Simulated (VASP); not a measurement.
# ZrPt3 (Pm-3m) in VASP: notebook

ZrPt3 is run at these levels: PBEsol; tasks: single point.

Everything below comes from runs of VASP 6.6.1. Logs are shortened: lines on timing, memory, paths and dates and some standing lists are left out, and cuts for length are marked.

## 1. The cell of the first run

Symmetry: Pm-3m, No. 221, cubic system. The conventional cell has a = 3.990 Å, b = 3.990 Å, c = 3.990 Å, α = 90.00°, β = 90.00°, γ = 90.00°. Within 3.7 Å of Zr (site symmetry m-3m) lie 12 Pt at 2.82 Å. Pt (site symmetry 4/mmm) has 4 Zr at 2.82 Å and 8 Pt at 2.82 Å within 3.7 Å.

## 2. Single point, PBEsol

Contents of INCAR:

```
SYSTEM = ZrPt3
ALGO     = Normal         ! electronic algorithm
EDIFF    = 1E-6           ! SCF threshold, eV
ENCUT    = 500            ! plane-wave cutoff, eV
GGA      = PS             ! functional
GGA_COMPAT= .False.      
ISIF     = 2              ! what is computed and relaxed
ISMEAR   = 1              ! smearing method
LASPH    = .True.         ! aspherical terms in the spheres
LCHARG   = .True.         ! write CHGCAR
LELF     = .True.         ! ELF
LREAL    = .False.        ! projectors in reciprocal space
LVHAR    = .True.       
LWAVE    = .False.        ! write WAVECAR
NBANDS   = 29             ! bands
NELM     = 120            ! most SCF steps
PREC     = Accurate       ! precision mode
SIGMA    = 0.3            ! smearing width, eV
```

Contents of KPOINTS:

```
k-points
0
Gamma
  5 5 5
  0 0 0
```

Contents of POSCAR:

```
ZrPt3
1.0
    3.9900000000      0.0000000000      0.0000000000
    0.0000000000      3.9900000000      0.0000000000
    0.0000000000      0.0000000000      3.9900000000
Zr Pt
1 3
Direct
    0.0000000000      0.0000000000      0.0000000000
    0.0000000000      0.5000000000      0.5000000000
    0.5000000000      0.0000000000      0.5000000000
    0.5000000000      0.5000000000      0.0000000000
```

Potentials or basis: VASP PAW PBE potentials, release 64 (Zr_sv, Pt).

Started as:

```bash
cat potpaw_PBE.64/Zr_sv/POTCAR potpaw_PBE.64/Pt/POTCAR > POTCAR
mpirun -np 1 vasp_std > vasp.out
```

OUTCAR:

```text
SYSTEM = ZrPt3
   EDIFF = 1E-6
   ENCUT = 500
   GGA = PS
   ISIF = 2
   ISMEAR = 1
   LASPH = .True.
   LREAL = .False.
   NELM = 120
   PREC = Accurate

 ion  position               nearest neighbor table
   1  0.000  0.000  0.000-   2 2.82   3 2.82   4 2.82   2 2.82   3 2.82   2 2.82   4 2.82   2 2.82
                             3 2.82   4 2.82   3 2.82   4 2.82
   2  0.000  0.500  0.500-   1 2.82   3 2.82   4 2.82   1 2.82   4 2.82   1 2.82   3 2.82   1 2.82
                             3 2.82   4 2.82   4 2.82   3 2.82
   3  0.500  0.000  0.500-   1 2.82   2 2.82   4 2.82   1 2.82   4 2.82   2 2.82   4 2.82   4 2.82
                             1 2.82   2 2.82   1 2.82   2 2.82
   4  0.500  0.500  0.000-   1 2.82   2 2.82   3 2.82   2 2.82   3 2.82   1 2.82   3 2.82   3 2.82
                             1 2.82   2 2.82   2 2.82   1 2.82

  LATTYP: Found a simple cubic cell.
 ALAT       =     3.9900000000

  Lattice vectors:

 A1 = (   3.9900000000,   0.0000000000,   0.0000000000)
 A2 = (   0.0000000000,   3.9900000000,   0.0000000000)
 A3 = (   0.0000000000,   0.0000000000,   3.9900000000)

Analysis of symmetry for initial positions (statically):
=====================================================================
 Subroutine PRICEL returns:
 Original cell was already a primitive cell.

 Routine SETGRP: Setting up the symmetry group for a
 simple cubic supercell.

 Subroutine GETGRP returns: Found 48 space group operations
 (whereof 48 operations were pure point group operations)
 out of a pool of 48 trial point group operations.

The static configuration has the point symmetry O_h .

Analysis of symmetry for dynamics (positions and initial velocities):
=====================================================================
 Subroutine PRICEL returns:
 Original cell was already a primitive cell.

 Routine SETGRP: Setting up the symmetry group for a
 simple cubic supercell.

 Subroutine GETGRP returns: Found 48 space group operations
 (whereof 48 operations were pure point group operations)
 out of a pool of 48 trial point group operations.

The dynamic configuration has the point symmetry O_h .

 Subroutine INISYM returns: Found 48 space group operations
 (whereof 48 operations are pure point group operations),
 and found     1 'primitive' translations

----------------------------------------------------------------------------------------
[... 81 lines left out ...]
   NELM   =    120;   NELMIN=  2; NELMDL= -5     # of ELM steps
   EDIFF  = 0.1E-05   stopping-criterion for ELM
   LREAL  =      F    real-space projection
   EDIFFG = 0.1E-04   stopping-criterion for IOM
   NSW    =      0    number of steps for IOM
   IBRION =     -1    ionic relax: 0-MD 1-quasi-New 2-CG
   NFREE  =      0    steps in history (QN), initial steepest desc. (CG)
   ISIF   =      2    stress and relaxation
   ISYM   =      2    0-nonsym 1-usesym 2-fastsym
   POTIM  = 0.5000    time-step for ionic-motion
   TEBEG  =    0.0;   TEEND  =   0.0 temperature during run
   PSTRESS=    0.0 pullay stress
   NELECT =      42.0000    total number of electrons
   NUPDOWN=      -1.0000    fix difference up-down
   EMIN   =  10.00;   EMAX   =-10.00  energy-range for DOS
   EFERMI =   0.00;   METHOD = LEGACY
   ISMEAR =     1;   SIGMA  =   0.30  broadening in eV -4-tet -1-fermi 0-gaus
   EFERMI_NEDOS =   21; number of points for ismear=-14 and -15
   IALGO  =     38    algorithm
   IMIX   =      4    mixing-type and parameters
     AMIX     =   0.40;   BMIX     =  1.00
     AMIX_MAG =   1.60;   BMIX_MAG =  1.00
  volume/ion in A,a.u.               =      15.88       107.17
  Fermi-wavevector in a.u.,A,eV,Ry     =   1.426215  2.695156 27.675468  2.034090
  Thomas-Fermi vector in A             =   2.546516
   LORBIT       =      0    0 simple, 1 ext, 2 COOP (PROOUT), +10 PAW based schemes
   GGA     = PS    functional components
   LHFCALC =     F    Hartree Fock is set to
   AEXX    =    0.0000 exact exchange contribution
   IVDW    =     0    specifies the selected vdW correction
   LEPSILON=     F    determine dielectric tensor
   LRPA    =     F    only Hartree local field effects (RPA)
 non-spin polarized calculation
 Methfessel and Paxton  Order N= 1 SIGMA  =   0.30
  energy-cutoff  :      500.00
  volume of cell :       63.52
 maximum number of plane-waves:      1628
 NGX is ok and might be reduce to    30
   NGX = 15   NGY = 15   NGZ = 15

 number of electron      42.0000007 magnetization

 Free energy of the ion-electron system (eV)
  ---------------------------------------------------
  ext. energy  EPLUGINS =         0.00000000
  ---------------------------------------------------
  free energy    TOTEN  =       -34.18765247 eV

  energy without entropy =      -34.20710680  energy(sigma->0) =      -34.19413725

 E-fermi :  12.2708     XC(G=0): -13.2687

 val. band max:       11.6632057365   @ k =   0.4000   0.0000   0.0000
 cond. band min:      12.3678589734   @ k =   0.4000   0.0000   0.0000
 fundamental gap:      0.7046532370
 Fermi energy:        12.2708151231

 k-point     1 :       0.0000    0.0000    0.0000
  band No.  band energies     occupation
      1     -37.6532      2.00000
      2     -15.7227      2.00000
      3     -15.7227      2.00000
      4     -15.7227      2.00000
      5       2.0330      2.00000
      6       4.6840      2.00000
[... 309 lines left out ...]
     28      15.5711     -0.00000
     29      19.0437      0.00000

------------------------ aborting loop because EDIFF is reached ----------------------------------------

  FORCE on cell =-STRESS in cart. coord.  units (eV):
  Direction    XX          YY          ZZ          XY          YZ          ZX
  --------------------------------------------------------------------------------------
  -------------------------------------------------------------------------------------
  Total        0.4496798      0.4496798      0.4496798     -0.0000000     -0.0000000     -0.0000000
  in kB       11.3421460     11.3421460     11.3421460     -0.0000000     -0.0000000     -0.0000000
  external PRESSURE =      11.3421460 kB  Pullay stress =       0.0000000 kB

 VOLUME and BASIS-vectors are now :
 -----------------------------------------------------------------------------
  energy-cutoff  :      500.00
  volume of cell :       63.52
      direct lattice vectors                 reciprocal lattice vectors
     3.990000000  0.000000000  0.000000000     0.250626566  0.000000000  0.000000000
     0.000000000  3.990000000  0.000000000     0.000000000  0.250626566  0.000000000
     0.000000000  0.000000000  3.990000000     0.000000000  0.000000000  0.250626566

 POSITION                                       TOTAL-FORCE (eV/Angst)
 -----------------------------------------------------------------------------------
      0.00000      0.00000      0.00000         0.000000      0.000000      0.000000
      0.00000      1.99500      1.99500         0.000000      0.000000      0.000000
      1.99500      0.00000      1.99500         0.000000      0.000000      0.000000
      1.99500      1.99500      0.00000         0.000000      0.000000      0.000000
 -----------------------------------------------------------------------------------
    total drift:                                0.000000      0.000000     -0.000000

  FREE ENERGIE OF THE ION-ELECTRON SYSTEM (eV)
  ---------------------------------------------------
  free  energy   TOTEN  =       -34.1876524719 eV

  energy  without entropy=      -34.2071067986  energy(sigma->0) =      -34.19413725
```

stdout:

```text
POSCAR found type information on POSCAR ZrPt
 POSCAR found :  2 types and       4 ions
 scaLAPACK will be used
 -----------------------------------------------------------------------------
|                                                                             |
|                                                                             |
|     You enforced a specific xc type in the INCAR file but a different       |
|     I HOPE YOU KNOW WHAT YOU ARE DOING!                                     |
|                                                                             |
 -----------------------------------------------------------------------------

 LDA part: xc-table for (Slater+PW92), standard interpolation
 POSCAR, INCAR and KPOINTS ok, starting setup
 FFT: planning ... GRIDC
 FFT: planning ... GRID_SOFT
 FFT: planning ... GRID
 WAVECAR not read
 entering main loop
```

Wall time 11 s (1 thread of Intel Xeon 6975P-C (Granite Rapids), shared host); peak memory 0.17 GiB.

Results:

* Free energy: -34.1877 eV
* Pressure: 1.1 GPa
* Band gap on the k mesh: zero (bands 21 and 22 overlap by 1.29 eV)

Caveat: so wide a smearing shifts energies and pressures; the PAW data sets were made with another functional, which shifts forces and pressure a little; spin-orbit coupling is left out, which moves the levels of the heavy elements.

## 3. Single point, PBEsol

Contents of INCAR:

```
PREC = Accurate
ENCUT = 500
EDIFF = 1E-6
ISMEAR = 1
SIGMA = 0.2
LREAL = False
LASPH = True
NELM = 120
ALGO = Normal
ISIF = 2
LWAVE = False
LCHARG = False
GGA = PS
NBANDS = 29
GGA_COMPAT = False
```

Contents of KPOINTS:

```
regular mesh
0
Gamma
  5 5 5
```

POSCAR is that of step 2.

Potentials or basis: VASP PAW PBE potentials, release 64 (Zr_sv, Pt).

Started as:

```bash
cat potpaw_PBE.64/Zr_sv/POTCAR potpaw_PBE.64/Pt/POTCAR > POTCAR
mpirun -np 1 vasp_std > vasp.out
```

OUTCAR:

```text
PREC = Accurate
   ENCUT = 500
   EDIFF = 1E-6
   ISMEAR = 1
   LREAL = False
   LASPH = True
   NELM = 120
   ISIF = 2
   GGA = PS

 ion  position               nearest neighbor table
   1  0.000  0.000  0.000-   2 2.82   3 2.82   4 2.82   2 2.82   3 2.82   2 2.82   4 2.82   2 2.82
                             3 2.82   4 2.82   3 2.82   4 2.82
   2  0.000  0.500  0.500-   1 2.82   3 2.82   4 2.82   1 2.82   4 2.82   1 2.82   3 2.82   1 2.82
                             3 2.82   4 2.82   4 2.82   3 2.82
   3  0.500  0.000  0.500-   1 2.82   2 2.82   4 2.82   1 2.82   4 2.82   2 2.82   4 2.82   4 2.82
[... 509 lines left out ...]
  -------------------------------------------------------------------------------------
  Total        0.4559566      0.4559566      0.4559566      0.0000000      0.0000000     -0.0000000
  in kB       11.5004658     11.5004658     11.5004658      0.0000000      0.0000000     -0.0000000
  external PRESSURE =      11.5004658 kB  Pullay stress =       0.0000000 kB

 VOLUME and BASIS-vectors are now :
 -----------------------------------------------------------------------------
  energy-cutoff  :      500.00
  volume of cell :       63.52
      direct lattice vectors                 reciprocal lattice vectors
     3.990000000  0.000000000  0.000000000     0.250626566  0.000000000  0.000000000
     0.000000000  3.990000000  0.000000000     0.000000000  0.250626566  0.000000000
     0.000000000  0.000000000  3.990000000     0.000000000  0.000000000  0.250626566

 POSITION                                       TOTAL-FORCE (eV/Angst)
 -----------------------------------------------------------------------------------
      0.00000      0.00000      0.00000         0.000000      0.000000      0.000000
      0.00000      1.99500      1.99500         0.000000      0.000000      0.000000
      1.99500      0.00000      1.99500         0.000000      0.000000      0.000000
      1.99500      1.99500      0.00000         0.000000      0.000000      0.000000
 -----------------------------------------------------------------------------------
    total drift:                                0.000000      0.000000     -0.000000

  FREE ENERGIE OF THE ION-ELECTRON SYSTEM (eV)
  ---------------------------------------------------
  free  energy   TOTEN  =       -34.1924735832 eV

  energy  without entropy=      -34.1994813165  energy(sigma->0) =      -34.19480949
```

stdout:

```text
POSCAR found type information on POSCAR ZrPt
 POSCAR found :  2 types and       4 ions
 scaLAPACK will be used
 -----------------------------------------------------------------------------
|                                                                             |
|                                                                             |
|     You enforced a specific xc type in the INCAR file but a different       |
|     I HOPE YOU KNOW WHAT YOU ARE DOING!                                     |
|                                                                             |
 -----------------------------------------------------------------------------

 LDA part: xc-table for (Slater+PW92), standard interpolation
 POSCAR, INCAR and KPOINTS ok, starting setup
 FFT: planning ... GRIDC
 FFT: planning ... GRID_SOFT
 FFT: planning ... GRID
 WAVECAR not read
 entering main loop
```

Wall time 11 s (1 thread of Intel Xeon 6975P-C (Granite Rapids), shared host); peak memory 0.17 GiB.

Results:

```yaml
Free_energy: -34.1925 eV
Pressure: 1.2 GPa
Band_gap_on_the_k_mesh: zero (bands 21 and 22 overlap by 1.29 eV)
```

Caveat: the PAW data sets were made with another functional, which shifts forces and pressure a little; spin-orbit coupling is left out, which moves the levels of the heavy elements.

The gap in the log of VASP goes by the Fermi energy; the results here count the filled bands.